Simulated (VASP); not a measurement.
# BAs (F-43m) in VASP: further runs

One crystal, BAs, is run at these levels: LDA; tasks: single point.

Program: VASP 6.6.1. These are calculated values, not measurements. Logs are shortened: lines on timing, memory, paths and dates and some standing lists are left out, and cuts for length are marked.

### 1 Starting point

Symmetry: F-43m, No. 216, cubic system. The conventional cell has a = 4.777 Å, b = 4.777 Å, c = 4.777 Å, α = 90.00°, β = 90.00°, γ = 90.00°. B (site symmetry -43m) has 4 As at 2.07 Å as nearest neighbours. Around As (site symmetry -43m) lie 4 B at 2.07 Å.

### 2 Single point, LDA

INCAR reads:

```
PREC = Accurate
ENCUT = 520
EDIFF = 1E-7
ISMEAR = 0
SIGMA = 0.01
LREAL = False
LASPH = True
NELM = 100
ALGO = Normal
ISIF = 2
LWAVE = False
LCHARG = False
NBANDS = 11
LUSENCCL = False
```

KPOINTS reads:

```
regular mesh
0
Gamma
  6 6 6
```

POSCAR reads:

```
BAs
1.0
   -1.6889245477     -0.9751010423      2.7580022373
    1.6889245477     -0.9751010423      2.7580022373
    0.0000000000      1.9502020845      2.7580022373
B As
1 1
Direct
    0.0000000000      0.0000000000      0.0000000000
    0.7500000000      0.7500000000      0.7500000000
```

Potentials or basis: VASP PAW LDA potentials, release 64 (B, As).

On the command line:

```console
$ cat potpaw_LDA.64/B/POTCAR potpaw_LDA.64/As/POTCAR > POTCAR
$ mpirun -np 1 vasp_std > vasp.out
```

OUTCAR:

```text
PREC = Accurate
   ENCUT = 520
   EDIFF = 1E-7
   ISMEAR = 0
   LREAL = False
   LASPH = True
   NELM = 100
   ISIF = 2

 ion  position               nearest neighbor table
   1  0.000  0.000  0.000-   2 2.07   2 2.07   2 2.07   2 2.07
   2  0.750  0.750  0.750-   1 2.07   1 2.07   1 2.07   1 2.07

  LATTYP: Found a face centered cubic cell.
 ALAT       =     4.7770000024

  Lattice vectors:

 A1 = (  -1.6889245477,  -0.9751010423,   2.7580022373)
 A2 = (   1.6889245477,  -0.9751010423,   2.7580022373)
 A3 = (   0.0000000000,   1.9502020845,   2.7580022373)

Analysis of symmetry for initial positions (statically):
=====================================================================
 Subroutine PRICEL returns:
 Original cell was already a primitive cell.

 Routine SETGRP: Setting up the symmetry group for a
 face centered cubic supercell.

 Subroutine GETGRP returns: Found 24 space group operations
 (whereof 24 operations were pure point group operations)
 out of a pool of 48 trial point group operations.

The static configuration has the point symmetry T_d .

Analysis of symmetry for dynamics (positions and initial velocities):
=====================================================================
 Subroutine PRICEL returns:
 Original cell was already a primitive cell.

 Routine SETGRP: Setting up the symmetry group for a
 face centered cubic supercell.

 Subroutine GETGRP returns: Found 24 space group operations
 (whereof 24 operations were pure point group operations)
 out of a pool of 48 trial point group operations.

The dynamic configuration has the point symmetry T_d .

 Subroutine INISYM returns: Found 24 space group operations
 (whereof 24 operations are pure point group operations),
 and found     1 'primitive' translations

----------------------------------------------------------------------------------------

                                     Primitive cell

  volume of cell :      27.2525

  direct lattice vectors                    reciprocal lattice vectors
    -1.688924548 -0.975101042  2.758002237    -0.296046381 -0.170922458  0.120860429
     1.688924548 -0.975101042  2.758002237     0.296046381 -0.170922458  0.120860429
     0.000000000  1.950202085  2.758002237     0.000000000  0.341844915  0.120860429

  length of vectors
     3.377849095  3.377849095  3.377849095     0.362581287  0.362581287  0.362581287

  position of ions in fractional coordinates (direct lattice)
     0.000000000  0.000000000  0.000000000
     0.750000000  0.750000000  0.750000000

  ion indices of the primitive-cell ions
   primitive index   ion index
                 1           1
                 2           2

----------------------------------------------------------------------------------------

 KPOINTS: regular mesh

Automatic generation of k-mesh.
 Grid dimensions read from file:
 generate k-points for:    6    6    6

 Generating k-lattice:

  Cartesian coordinates                     Fractional coordinates (reciprocal lattice)
    -0.049341063 -0.028487076  0.020143405     0.166666667  0.000000000  0.000000000
     0.049341063 -0.028487076  0.020143405     0.000000000  0.166666667  0.000000000
     0.000000000  0.056974153  0.020143405     0.000000000  0.000000000  0.166666667

  Length of vectors
     0.060430214  0.060430214  0.060430214

  Shift w.r.t. Gamma in fractional coordinates (k-lattice)
     0.000000000  0.000000000  0.000000000

 Subroutine IBZKPT returns following result:
 ===========================================

 Found     16 irreducible k-points:

 Following reciprocal coordinates:
            Coordinates               Weight
  0.000000  0.000000  0.000000      1.000000
  0.166667  0.000000  0.000000      8.000000
  0.333333  0.000000  0.000000      8.000000
  0.500000  0.000000  0.000000      4.000000
  0.166667  0.166667  0.000000      6.000000
  0.333333  0.166667  0.000000     24.000000
[... 8 lines left out ...]
 -0.333333  0.333333  0.166667     24.000000
 -0.333333  0.500000  0.166667     12.000000
   k-points           NKPTS =     16   k-points in BZ     NKDIM =     16   number of bands    NBANDS=     11
   number of dos      NEDOS =    301   number of ions     NIONS =      2
   total plane-waves  NPLWV =  21952
   dimension x,y,z NGX =    28 NGY =   28 NGZ =   28
   dimension x,y,z NGXF=    56 NGYF=   56 NGZF=   56
   ions per type =               1   1
   NGX,Y,Z   is equivalent  to a cutoff of  13.78, 13.78, 13.78 a.u.
   NGXF,Y,Z  is equivalent  to a cutoff of  27.56, 27.56, 27.56 a.u.
 SYSTEM =  unknown system
   PREC   = accura    normal or accurate (medium, high low for compatibility)
   ISTART =      0    job   : 0-new  1-cont  2-samecut
   ICHARG =      2    charge: 1-file 2-atom 10-const
   ISPIN  =      1    spin polarized calculation?
   LNONCOLLINEAR =      F non collinear calculations
   LSORBIT =      F    spin-orbit coupling
   LASPH  =      T    aspherical Exc in radial PAW
   ENCUT  =  520.0 eV  38.22 Ry    6.18 a.u.   6.28  6.28  6.28*2*pi/ulx,y,z
   NELM   =    100;   NELMIN=  2; NELMDL= -5     # of ELM steps
   EDIFF  = 0.1E-06   stopping-criterion for ELM
   LREAL  =      F    real-space projection
   EDIFFG = 0.1E-05   stopping-criterion for IOM
   NSW    =      0    number of steps for IOM
   IBRION =     -1    ionic relax: 0-MD 1-quasi-New 2-CG
   NFREE  =      0    steps in history (QN), initial steepest desc. (CG)
   ISIF   =      2    stress and relaxation
   ISYM   =      2    0-nonsym 1-usesym 2-fastsym
   POTIM  = 0.5000    time-step for ionic-motion
   TEBEG  =    0.0;   TEEND  =   0.0 temperature during run
   PSTRESS=    0.0 pullay stress
   NELECT =       8.0000    total number of electrons
   NUPDOWN=      -1.0000    fix difference up-down
   EMIN   =  10.00;   EMAX   =-10.00  energy-range for DOS
   EFERMI =   0.00;   METHOD = LEGACY
   ISMEAR =     0;   SIGMA  =   0.01  broadening in eV -4-tet -1-fermi 0-gaus
   EFERMI_NEDOS =   21; number of points for ismear=-14 and -15
   IALGO  =     38    algorithm
   IMIX   =      4    mixing-type and parameters
     AMIX     =   0.40;   BMIX     =  1.00
     AMIX_MAG =   1.60;   BMIX_MAG =  1.00
  volume/ion in A,a.u.               =      13.63        91.95
  Fermi-wavevector in a.u.,A,eV,Ry     =   1.088018  2.056057 16.106360  1.183784
  Thomas-Fermi vector in A             =   2.224191
   LORBIT       =      0    0 simple, 1 ext, 2 COOP (PROOUT), +10 PAW based schemes
   GGA     = CA    functional components
   LHFCALC =     F    Hartree Fock is set to
   AEXX    =    0.0000 exact exchange contribution
   IVDW    =     0    specifies the selected vdW correction
   LEPSILON=     F    determine dielectric tensor
   LRPA    =     F    only Hartree local field effects (RPA)
 non-spin polarized calculation
 Gauss-broadening in eV      SIGMA  =   0.01
  energy-cutoff  :      520.00
  volume of cell :       27.25
 maximum number of plane-waves:       754
 NGX is ok and might be reduce to    28
   NGX = 13   NGY = 13   NGZ = 13

 number of electron       8.0000000 magnetization

 Free energy of the ion-electron system (eV)
  ---------------------------------------------------
  ext. energy  EPLUGINS =         0.00000000
  ---------------------------------------------------
  free energy    TOTEN  =       -12.90202173 eV

  energy without entropy =      -12.90202173  energy(sigma->0) =      -12.90202173

 E-fermi :   6.2043     XC(G=0): -10.7821

 val. band max:        6.1630678945   @ k =   0.0000   0.0000   0.0000
 cond. band min:       7.3839828891   @ k =   0.3333   0.3333   0.0000
 fundamental gap:      1.2209149946
 Fermi energy:         6.2043209984

 k-point     1 :       0.0000    0.0000    0.0000
  band No.  band energies     occupation
      1      -9.2158      2.00000
      2       6.1631      2.00000
      3       6.1631      2.00000
      4       6.1631      2.00000
      5       9.4096      0.00000
      6       9.4096      0.00000
      7       9.4096      0.00000
      8      10.8555      0.00000
      9      15.5146      0.00000
     10      19.1917      0.00000
     11      19.1917      0.00000

 k-point     2 :       0.1667    0.0000    0.0000
  band No.  band energies     occupation
      1      -8.7643      2.00000
      2       3.2165      2.00000
      3       5.4819      2.00000
      4       5.4819      2.00000
      5       9.4353      0.00000
      6      10.2929      0.00000
      7      10.2929      0.00000
      8      12.7717      0.00000
      9      16.9403      0.00000
     10      17.4554      0.00000
     11      17.4554      0.00000

 k-point     3 :       0.3333    0.0000    0.0000
  band No.  band energies     occupation
      1      -7.5032      2.00000
      2      -0.5572      2.00000
      3       4.6498      2.00000
      4       4.6498      2.00000
      5       9.0160      0.00000
      6      10.9556      0.00000
      7      10.9556      0.00000
      8      14.6996      0.00000
      9      17.4681      0.00000
     10      18.1672      0.00000
     11      18.1672      0.00000

 k-point     4 :       0.5000    0.0000    0.0000
  band No.  band energies     occupation
      1      -6.3587      2.00000
      2      -2.5951      2.00000
      3       4.3453      2.00000
      4       4.3453      2.00000
      5       8.8525      0.00000
      6      10.9088      0.00000
      7      10.9088      0.00000
      8      14.8513      0.00000
      9      18.6348      0.00000
     10      20.6482      0.00000
     11      20.6482      0.00000
[... 127 lines left out ...]
 k-point    14 :       0.5000    0.3333    0.1667
  band No.  band energies     occupation
      1      -6.4312      2.00000
      2      -0.5356      2.00000
      3       1.2846      2.00000
      4       2.9439      2.00000
      5       9.8862      0.00000
      6      11.2845      0.00000
      7      11.9854      0.00000
      8      15.1265      0.00000
      9      17.4814      0.00000
     10      19.8188      0.00000
     11      22.0724      0.00000

 k-point    15 :      -0.3333    0.3333    0.1667
  band No.  band energies     occupation
      1      -5.4207      2.00000
      2      -1.8097      2.00000
      3       0.7463      2.00000
      4       2.2907      2.00000
      5      10.4267      0.00000
      6      11.3581      0.00000
      7      13.5280      0.00000
      8      14.9952      0.00000
      9      16.3073      0.00000
     10      20.5259      0.00000
     11      22.2766      0.00000

 k-point    16 :      -0.3333    0.5000    0.1667
  band No.  band energies     occupation
      1      -4.9597      2.00000
      2      -1.9277      2.00000
      3       0.9970      2.00000
      4       1.1888      2.00000
      5       9.8989      0.00000
      6      10.0619      0.00000
      7      14.7589      0.00000
      8      14.9413      0.00000
      9      18.3094      0.00000
     10      21.6962      0.00000
     11      21.9008      0.00000

------------------------ aborting loop because EDIFF is reached ----------------------------------------

  FORCE on cell =-STRESS in cart. coord.  units (eV):
  Direction    XX          YY          ZZ          XY          YZ          ZX
  --------------------------------------------------------------------------------------
  -------------------------------------------------------------------------------------
  Total       -0.5196949     -0.5196949     -0.5196949      0.0000000      0.0000000      0.0000000
  in kB      -30.5529598    -30.5529598    -30.5529598      0.0000000      0.0000000      0.0000000
  external PRESSURE =     -30.5529598 kB  Pullay stress =       0.0000000 kB

 VOLUME and BASIS-vectors are now :
 -----------------------------------------------------------------------------
  energy-cutoff  :      520.00
  volume of cell :       27.25
      direct lattice vectors                 reciprocal lattice vectors
    -1.688924548 -0.975101042  2.758002237    -0.296046381 -0.170922458  0.120860429
     1.688924548 -0.975101042  2.758002237     0.296046381 -0.170922458  0.120860429
     0.000000000  1.950202085  2.758002237     0.000000000  0.341844915  0.120860429

 POSITION                                       TOTAL-FORCE (eV/Angst)
 -----------------------------------------------------------------------------------
      0.00000      0.00000      0.00000        -0.000000     -0.000000      0.000000
      0.00000     -0.00000      6.20551         0.000000      0.000000     -0.000000
 -----------------------------------------------------------------------------------
    total drift:                               -0.000000      0.000000      0.000000

  FREE ENERGIE OF THE ION-ELECTRON SYSTEM (eV)
  ---------------------------------------------------
  free  energy   TOTEN  =       -12.9020217266 eV

  energy  without entropy=      -12.9020217266  energy(sigma->0) =      -12.90202173
```

Run time: 19 s. Hardware: 1 × NVIDIA H100 80GB with 1 thread of AMD EPYC 7R13 (Zen 3), shared host; peak memory 1.2 GiB.

Results:

* Free energy: -12.9020 eV
* Pressure: -3.1 GPa
* Band gap on the k mesh: 1.22 eV, indirect (least direct gap 3.25 eV)

Levels at points of the mesh, in eV from the valence-band top:
```tsv
k point	band 2	band 3	band 4	band 5	band 6	band 7
(0.00, 0.00, 0.00)	0.00	0.00	0.00	3.25	3.25	3.25
(0.50, 0.00, 0.00)	-8.76	-1.82	-1.82	2.69	4.75	4.75
(0.50, 0.50, 0.00)	-8.43	-4.08	-4.08	1.33	1.41	11.23
```

A k mesh can miss the band edges.

### 3 Single point, LDA (biaxial strain -1%)

INCAR reads:

```
ALGO = Normal
EDIFF = 1E-6
ENCUT = 520
ISIF = 2
ISMEAR = 0
LASPH = T
LCHARG = F
LREAL = F
LUSENCCL = F
LWAVE = F
NBANDS = 11
NELM = 60
PREC = Accurate
SIGMA = 0.01
```

KPOINTS reads:

```
k-points
0
Gamma
  6 6 6
```

POSCAR reads:

```
BAs
1.0
   -1.6720353014     -0.9653500314      2.7635566862
    1.6720353014     -0.9653500314      2.7635566862
    0.0000000000      1.9307000627      2.7635566862
B As
1 1
Direct
   -0.0003525830     -0.0003525830     -0.0003525830
    0.7503525830      0.7503525830      0.7503525830
```

Potentials or basis: VASP PAW LDA potentials, release 64 (B, As).

On the command line:

```console
$ cat potpaw_LDA.64/B/POTCAR potpaw_LDA.64/As/POTCAR > POTCAR
$ mpirun -np 1 vasp_std > vasp.out
```

Wall time 35 s (1 × NVIDIA H100 80GB with 1 thread of AMD EPYC 7R13 (Zen 3), shared host); peak memory 1.2 GiB.

It converged, with:

```yaml
Free_energy: -12.9049 eV
Pressure: -0.5 GPa
Band_gap_on_the_k_mesh: 1.17 eV, indirect (least direct gap 3.09 eV)
```

Stress tensor (GPa, compression positive):
```
 0.73  0.00  0.00
 0.00  0.73  0.00
 0.00  0.00 -2.97
```

Levels at points of the mesh, in eV from the valence-band top:
```
           k point  band 1  band 2  band 3  band 4  band 5  band 6  band 7  band 8  band 9
(0.00, 0.00, 0.00)  -15.58   -0.10    0.00    0.00    3.09    3.30    3.30    4.91    9.41
(0.50, 0.00, 0.00)  -12.62   -8.92   -1.93   -1.89    2.71    4.67    4.76    8.67   12.57
(0.50, 0.50, 0.00)  -11.35   -8.56   -4.25   -4.12    1.23    1.41   11.35   11.38   12.78
(0.50, 0.50, 0.50)  -12.74   -8.94   -1.80   -1.80    2.93    4.80    4.80    8.76   12.54
```

A k mesh can miss the band edges.

[end of part 1 of 2]
